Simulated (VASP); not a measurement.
# KNaCl2 (R-3m) in VASP: further runs

The runs below take KNaCl2 through single point, with PBEsol.

Program: VASP 6.6.1. These are calculated values, not measurements. Logs are shortened: lines on timing, memory, paths and dates and some standing lists are left out, and cuts for length are marked.

**1. The cell of the first run**

Symmetry: R-3m, No. 166, trigonal system. Conventional cell: a = 4.491 Å, b = 4.491 Å, c = 17.851 Å, α = 90.00°, β = 90.00°, γ = 120.00°. Within 4.0 Å of K (site symmetry -3m) lie 6 Cl at 2.96 Å and 6 Na at 3.95 Å. Within 4.0 Å of Na (site symmetry -3m) lie 6 Cl at 3.02 Å and 6 K at 3.95 Å. Within 4.1 Å of Cl (site symmetry 3m) lie 3 K at 2.96 Å and 3 Na at 3.02 Å and 6 Cl at 3.86 to 4.04 Å.

**2. Single point, PBEsol**

INCAR

```
SYSTEM = KNaCl2
PREC     = Accurate       ! precision mode
ENCUT    = 520            ! plane-wave cutoff, eV
EDIFF    = 1E-6           ! SCF threshold, eV
ISMEAR   = -1             ! smearing method
SIGMA    = 0.35           ! smearing width, eV
LREAL    = .False.        ! projectors in reciprocal space
LASPH    = .True.         ! aspherical terms in the spheres
NELM     = 100            ! most SCF steps
ALGO     = Normal         ! electronic algorithm
ISIF     = 2              ! what is computed and relaxed
LWAVE    = .False.        ! write WAVECAR
LCHARG   = .False.        ! write CHGCAR
GGA      = PS             ! functional
NBANDS   = 23             ! bands
```

KPOINTS

```
Automatic mesh
0
Gamma
  6 6 6
  0 0 0
```

POSCAR

```
KNaCl2
1.0
    2.2457191291      1.2965665437      5.9504071192
   -2.2457191291      1.2965665437      5.9504071192
    0.0000000000     -2.5931330875      5.9504071192
K Na Cl
1 1 2
Direct
    0.5000000000      0.5000000000      0.5000000000
    0.0000000000      0.0000000000      0.0000000000
    0.7533412978      0.7533412978      0.7533412978
    0.2466587022      0.2466587022      0.2466587022
```

Potentials or basis: VASP PAW PBE potentials, release 64 (K_sv, Na_pv, Cl).

Command:

```
cat potpaw_PBE.64/K_sv/POTCAR potpaw_PBE.64/Na_pv/POTCAR potpaw_PBE.64/Cl/POTCAR > POTCAR
mpirun -np 1 vasp_std > vasp.out
```

OUTCAR:

```text
SYSTEM = KNaCl2
   PREC = Accurate
   ENCUT = 520
   EDIFF = 1E-6
   ISMEAR = -1
   LREAL = .False.
   LASPH = .True.
   NELM = 100
   ISIF = 2
   GGA = PS

 ion  position               nearest neighbor table
   1  0.500  0.500  0.500-   4 2.96   4 2.96   3 2.96   3 2.96   4 2.96   3 2.96
   2  0.000  0.000  0.000-
   3  0.753  0.753  0.753-   1 2.96   1 2.96   1 2.96
   4  0.247  0.247  0.247-   1 2.96   1 2.96   1 2.96

  LATTYP: Found a trigonal (rhomboedric) cell.
 ALAT       =     6.4908923958
 COS(alpha) =     0.7605956412

  Lattice vectors:

 A1 = (   2.2457191291,   1.2965665437,   5.9504071192)
 A2 = (  -2.2457191291,   1.2965665437,   5.9504071192)
 A3 = (   0.0000000000,  -2.5931330875,   5.9504071192)

Analysis of symmetry for initial positions (statically):
=====================================================================
 Subroutine PRICEL returns:
 Original cell was already a primitive cell.

 Routine SETGRP: Setting up the symmetry group for a
 trigonal (rhombohedral) supercell.

 Subroutine GETGRP returns: Found 12 space group operations
 (whereof 12 operations were pure point group operations)
 out of a pool of 12 trial point group operations.

The static configuration has the point symmetry D_3d.

Analysis of symmetry for dynamics (positions and initial velocities):
=====================================================================
 Subroutine PRICEL returns:
 Original cell was already a primitive cell.

 Routine SETGRP: Setting up the symmetry group for a
 trigonal (rhombohedral) supercell.

 Subroutine GETGRP returns: Found 12 space group operations
 (whereof 12 operations were pure point group operations)
 out of a pool of 12 trial point group operations.

The dynamic configuration has the point symmetry D_3d.

 Subroutine INISYM returns: Found 12 space group operations
 (whereof 12 operations are pure point group operations),
 and found     1 'primitive' translations

----------------------------------------------------------------------------------------

                                     Primitive cell

  volume of cell :     103.9557

  direct lattice vectors                    reciprocal lattice vectors
     2.245719129  1.296566544  5.950407119     0.222645830  0.128544630  0.056018576
    -2.245719129  1.296566544  5.950407119    -0.222645830  0.128544630  0.056018576
     0.000000000 -2.593133088  5.950407119     0.000000000 -0.257089260  0.056018576

  length of vectors
     6.490892396  6.490892396  6.490892396     0.263121585  0.263121585  0.263121585

  position of ions in fractional coordinates (direct lattice)
     0.500000000  0.500000000  0.500000000
     0.000000000  0.000000000  0.000000000
     0.753341298  0.753341298  0.753341298
     0.246658702  0.246658702  0.246658702

  ion indices of the primitive-cell ions
   primitive index   ion index
                 1           1
                 2           2
                 3           3
                 4           4

----------------------------------------------------------------------------------------

 KPOINTS: Automatic mesh

Automatic generation of k-mesh.
 Grid dimensions read from file:
 generate k-points for:    6    6    6

 Generating k-lattice:

  Cartesian coordinates                     Fractional coordinates (reciprocal lattice)
     0.037107638  0.021424105  0.009336429     0.166666667 -0.000000000 -0.000000000
    -0.037107638  0.021424105  0.009336429    -0.000000000  0.166666667 -0.000000000
     0.000000000 -0.042848210  0.009336429     0.000000000  0.000000000  0.166666667

  Length of vectors
     0.043853597  0.043853597  0.043853597

  Shift w.r.t. Gamma in fractional coordinates (k-lattice)
     0.000000000  0.000000000  0.000000000

 Subroutine IBZKPT returns following result:
 ===========================================

 Found     32 irreducible k-points:

 Following reciprocal coordinates:
            Coordinates               Weight
  0.000000  0.000000  0.000000      1.000000
  0.166667  0.000000  0.000000      6.000000
  0.333333  0.000000  0.000000      6.000000
  0.500000  0.000000  0.000000      3.000000
  0.166667  0.166667  0.000000      6.000000
  0.333333  0.166667  0.000000     12.000000
[... 16 lines left out ...]
  0.500000  0.500000  0.166667      6.000000
 -0.333333  0.500000  0.166667     12.000000
 [... further k-points ...]
   k-points           NKPTS =     32   k-points in BZ     NKDIM =     32   number of bands    NBANDS=     23
   number of dos      NEDOS =    301   number of ions     NIONS =      4
   total plane-waves  NPLWV = 110592
   dimension x,y,z NGX =    48 NGY =   48 NGZ =   48
   dimension x,y,z NGXF=    96 NGYF=   96 NGZF=   96
   ions per type =               1   1   2
   NGX,Y,Z   is equivalent  to a cutoff of  12.29, 12.29, 12.29 a.u.
   NGXF,Y,Z  is equivalent  to a cutoff of  24.59, 24.59, 24.59 a.u.
 SYSTEM =  KNaCl2
   PREC   = accura    normal or accurate (medium, high low for compatibility)
   ISTART =      0    job   : 0-new  1-cont  2-samecut
   ICHARG =      2    charge: 1-file 2-atom 10-const
   ISPIN  =      1    spin polarized calculation?
   LNONCOLLINEAR =      F non collinear calculations
   LSORBIT =      F    spin-orbit coupling
   LASPH  =      T    aspherical Exc in radial PAW
   ENCUT  =  520.0 eV  38.22 Ry    6.18 a.u.  12.07 12.07 12.07*2*pi/ulx,y,z
   NELM   =    100;   NELMIN=  2; NELMDL= -5     # of ELM steps
   EDIFF  = 0.1E-05   stopping-criterion for ELM
   LREAL  =      F    real-space projection
   EDIFFG = 0.1E-04   stopping-criterion for IOM
   NSW    =      0    number of steps for IOM
   IBRION =     -1    ionic relax: 0-MD 1-quasi-New 2-CG
   NFREE  =      0    steps in history (QN), initial steepest desc. (CG)
   ISIF   =      2    stress and relaxation
   ISYM   =      2    0-nonsym 1-usesym 2-fastsym
   POTIM  = 0.5000    time-step for ionic-motion
   TEBEG  =    0.0;   TEEND  =   0.0 temperature during run
   PSTRESS=    0.0 pullay stress
   NELECT =      30.0000    total number of electrons
   NUPDOWN=      -1.0000    fix difference up-down
   EMIN   =  10.00;   EMAX   =-10.00  energy-range for DOS
   EFERMI =   0.00;   METHOD = LEGACY
   ISMEAR =    -1;   SIGMA  =   0.35  broadening in eV -4-tet -1-fermi 0-gaus
   EFERMI_NEDOS =   21; number of points for ismear=-14 and -15
   IALGO  =     38    algorithm
   IMIX   =      4    mixing-type and parameters
     AMIX     =   0.40;   BMIX     =  1.00
     AMIX_MAG =   1.60;   BMIX_MAG =  1.00
  volume/ion in A,a.u.               =      25.99       175.38
  Fermi-wavevector in a.u.,A,eV,Ry     =   1.081847  2.044394 15.924163  1.170393
  Thomas-Fermi vector in A             =   2.217874
   LORBIT       =      0    0 simple, 1 ext, 2 COOP (PROOUT), +10 PAW based schemes
   GGA     = PS    functional components
   LHFCALC =     F    Hartree Fock is set to
   AEXX    =    0.0000 exact exchange contribution
   IVDW    =     0    specifies the selected vdW correction
   LEPSILON=     F    determine dielectric tensor
   LRPA    =     F    only Hartree local field effects (RPA)
 non-spin polarized calculation
  energy-cutoff  :      520.00
  volume of cell :      103.96
 maximum number of plane-waves:      2824
   NGX = 25   NGY = 25   NGZ = 25

 number of electron      29.9999996 magnetization

 Free energy of the ion-electron system (eV)
  ---------------------------------------------------
  ext. energy  EPLUGINS =         0.00000000
  ---------------------------------------------------
  free energy    TOTEN  =       -13.67348271 eV

  energy without entropy =      -13.67026703  energy(sigma->0) =      -13.67187487

 E-fermi :   1.8890     XC(G=0):  -8.1269

 val. band max:       -0.9775435677   @ k =   0.0000   0.0000   0.0000
 cond. band min:       3.5324527577   @ k =   0.0000   0.0000   0.0000
 fundamental gap:      4.5099963254
 Fermi energy:         1.8890012717

 k-point     1 :       0.0000    0.0000    0.0000
  band No.  band energies     occupation
      1     -27.8946      2.00000
      2     -22.5604      2.00000
      3     -22.5271      2.00000
      4     -22.5271      2.00000
      5     -13.5976      2.00000
      6     -13.4722      2.00000
[... 15 lines left out ...]
     22       8.9060      0.00000
     23       9.3628      0.00000

 k-point     2 :       0.1667    0.0000    0.0000
  band No.  band energies     occupation
      1     -27.8922      2.00000
      2     -22.5601      2.00000
      3     -22.5284      2.00000
      4     -22.5274      2.00000
      5     -13.6207      2.00000
      6     -13.4486      2.00000
[... 15 lines left out ...]
     22       9.0939      0.00000
     23       9.8054      0.00000

 k-point     3 :       0.3333    0.0000    0.0000
  band No.  band energies     occupation
      1     -27.8876      2.00000
      2     -22.5594      2.00000
      3     -22.5310      2.00000
      4     -22.5279      2.00000
      5     -13.6509      2.00000
      6     -13.4141      2.00000
[... 15 lines left out ...]
     22       9.6292      0.00000
     23       9.9407      0.00000

 k-point     4 :       0.5000    0.0000    0.0000
  band No.  band energies     occupation
      1     -27.8852      2.00000
      2     -22.5591      2.00000
      3     -22.5323      2.00000
      4     -22.5282      2.00000
      5     -13.6641      2.00000
      6     -13.3960      2.00000
[... 15 lines left out ...]
     22       9.6372      0.00000
     23      10.0505      0.00000

 k-point     5 :       0.1667    0.1667    0.0000
  band No.  band energies     occupation
      1     -27.8922      2.00000
      2     -22.5601      2.00000
      3     -22.5284      2.00000
      4     -22.5274      2.00000
      5     -13.6257      2.00000
      6     -13.4434      2.00000
[... 434 lines left out ...]
 k-point    22 :      -0.1667    0.3333    0.1667
  band No.  band energies     occupation
      1     -27.8852      2.00000
      2     -22.5591      2.00000
      3     -22.5316      2.00000
      4     -22.5289      2.00000
      5     -13.6502      2.00000
      6     -13.4160      2.00000
[... 15 lines left out ...]
     22       9.3602      0.00000
     23       9.9041      0.00000

 k-point    23 :       0.5000    0.5000    0.1667
  band No.  band energies     occupation
      1     -27.8875      2.00000
      2     -22.5595      2.00000
      3     -22.5310      2.00000
      4     -22.5279      2.00000
      5     -13.6481      2.00000
      6     -13.4216      2.00000
[... 15 lines left out ...]
     22       9.0117      0.00000
     23      10.1171      0.00000

 k-point    24 :      -0.3333    0.5000    0.1667
  band No.  band energies     occupation
      1     -27.8852      2.00000
      2     -22.5592      2.00000
      3     -22.5316      2.00000
      4     -22.5289      2.00000
      5     -13.6312      2.00000
      6     -13.4409      2.00000
[... 15 lines left out ...]
     22       9.6320      0.00000
     23      10.0862      0.00000

 [... further k-points ...]

------------------------ aborting loop because EDIFF is reached ----------------------------------------

  FORCE on cell =-STRESS in cart. coord.  units (eV):
  Direction    XX          YY          ZZ          XY          YZ          ZX
  --------------------------------------------------------------------------------------
  -------------------------------------------------------------------------------------
  Total       -0.0191483     -0.0191483      0.9843862      0.0000000     -0.0000000      0.0000000
  in kB       -0.2951158     -0.2951158     15.1714793      0.0000000     -0.0000000      0.0000000
  external PRESSURE =       4.8604159 kB  Pullay stress =       0.0000000 kB

 VOLUME and BASIS-vectors are now :
 -----------------------------------------------------------------------------
  energy-cutoff  :      520.00
  volume of cell :      103.96
      direct lattice vectors                 reciprocal lattice vectors
     2.245719129  1.296566544  5.950407119     0.222645830  0.128544630  0.056018576
    -2.245719129  1.296566544  5.950407119    -0.222645830  0.128544630  0.056018576
     0.000000000 -2.593133088  5.950407119     0.000000000 -0.257089260  0.056018576

 POSITION                                       TOTAL-FORCE (eV/Angst)
 -----------------------------------------------------------------------------------
      0.00000     -0.00000      8.92561        -0.000000      0.000000     -0.000000
      0.00000      0.00000      0.00000         0.000000      0.000000      0.000000
      0.00000     -0.00000     13.44806         0.000000      0.000000     -0.648803
      0.00000     -0.00000      4.40316         0.000000     -0.000000      0.648803
 -----------------------------------------------------------------------------------
    total drift:                                0.000000      0.000000     -0.000000

  FREE ENERGIE OF THE ION-ELECTRON SYSTEM (eV)
  ---------------------------------------------------
  free  energy   TOTEN  =       -13.6734827056 eV

  energy  without entropy=      -13.6702670337  energy(sigma->0) =      -13.67187487
```

It took 92 s on 1 thread of Intel Xeon Platinum 8488C (Sapphire Rapids), shared host; peak memory 0.34 GiB.

Results:

- Free energy: -13.6735 eV
- Pressure: 0.5 GPa
- Largest force: 0.649 eV/Å
- Band gap on the k mesh: 4.51 eV

Forces on the atoms (eV/Å):
```
K    0.000  0.000  0.000
Na   0.000  0.000  0.000
Cl   0.000  0.000 -0.649
Cl   0.000  0.000  0.649
```

Stress tensor (GPa, compression positive):
```
-0.03  0.00  0.00
 0.00 -0.03  0.00
 0.00  0.00  1.52
```

Caveat: so wide a smearing shifts energies and pressures; the PAW data sets were made with another functional, which shifts forces and pressure a little. A k mesh can miss the band edges.

**3. Single point, PBEsol**

INCAR

```
SYSTEM = KNaCl2
PREC     = Accurate       ! precision mode
ENCUT    = 520            ! plane-wave cutoff, eV
EDIFF    = 1E-7           ! SCF threshold, eV
ISMEAR   = -1             ! smearing method
SIGMA    = 0.35           ! smearing width, eV
LREAL    = .FALSE.        ! projectors in reciprocal space
LASPH    = .TRUE.         ! aspherical terms in the spheres
NELM     = 60             ! most SCF steps
ALGO     = Normal         ! electronic algorithm
ISIF     = 2              ! what is computed and relaxed
LWAVE    = .FALSE.        ! write WAVECAR
LCHARG   = .FALSE.        ! write CHGCAR
GGA      = PS             ! functional
NBANDS   = 23             ! bands
```

KPOINTS

```
regular mesh
0
G
  6 6 6
  0 0 0
```

POSCAR

```
KNaCl2
1.0
    2.1332431617      1.2316285137      6.5944234777
   -2.1332431617      1.2316285137      6.5944234777
    0.0000000000     -2.4632570273      6.5944234777
K Na Cl
1 1 2
Direct
    0.5000000000      0.5000000000      0.5000000000
    0.0000000000      0.0000000000      0.0000000000
    0.7452938125      0.7452938125      0.7452938125
    0.2547061875      0.2547061875      0.2547061875
```

Potentials or basis: VASP PAW PBE potentials, release 64 (K_sv, Na_pv, Cl).

Command:

```
cat potpaw_PBE.64/K_sv/POTCAR potpaw_PBE.64/Na_pv/POTCAR potpaw_PBE.64/Cl/POTCAR > POTCAR
mpirun -np 1 vasp_std > vasp.out
```

It took 2.8 min on 1 thread of Intel Xeon Platinum 8488C (Sapphire Rapids), shared host; peak memory 0.39 GiB.

It converged, with:

```yaml
Free_energy: -13.9162 eV
Pressure: 0.2 GPa
Largest_force: 0.286 eV/Å
Band_gap_on_the_k_mesh: 4.89 eV
```

Forces on the atoms (eV/Å):
```
K    0.000  0.000  0.000
Na   0.000  0.000  0.000
Cl   0.000  0.000 -0.286
Cl   0.000  0.000  0.286
```

Stress tensor (GPa, compression positive):
```
-0.09  0.00  0.00
 0.00 -0.09  0.00
 0.00  0.00  0.91
```

Levels at points of the mesh, in eV from the valence-band top:
```csv
k point,band 13,band 14,band 15,band 16,band 17,band 18
"(0.00, 0.00, 0.00)",-0.16,-0.16,0.00,4.89,7.11,8.60
"(0.50, 0.00, 0.00)",-0.69,-0.45,-0.36,7.05,7.77,8.41
"(0.50, 0.50, 0.00)",-0.46,-0.41,-0.36,6.67,7.27,7.75
"(0.50, 0.50, 0.50)",-0.40,-0.33,-0.33,6.19,6.39,7.98
```

Caveat: so wide a smearing shifts energies and pressures; the PAW data sets were made with another functional, which shifts forces and pressure a little. A k mesh can miss the band edges.
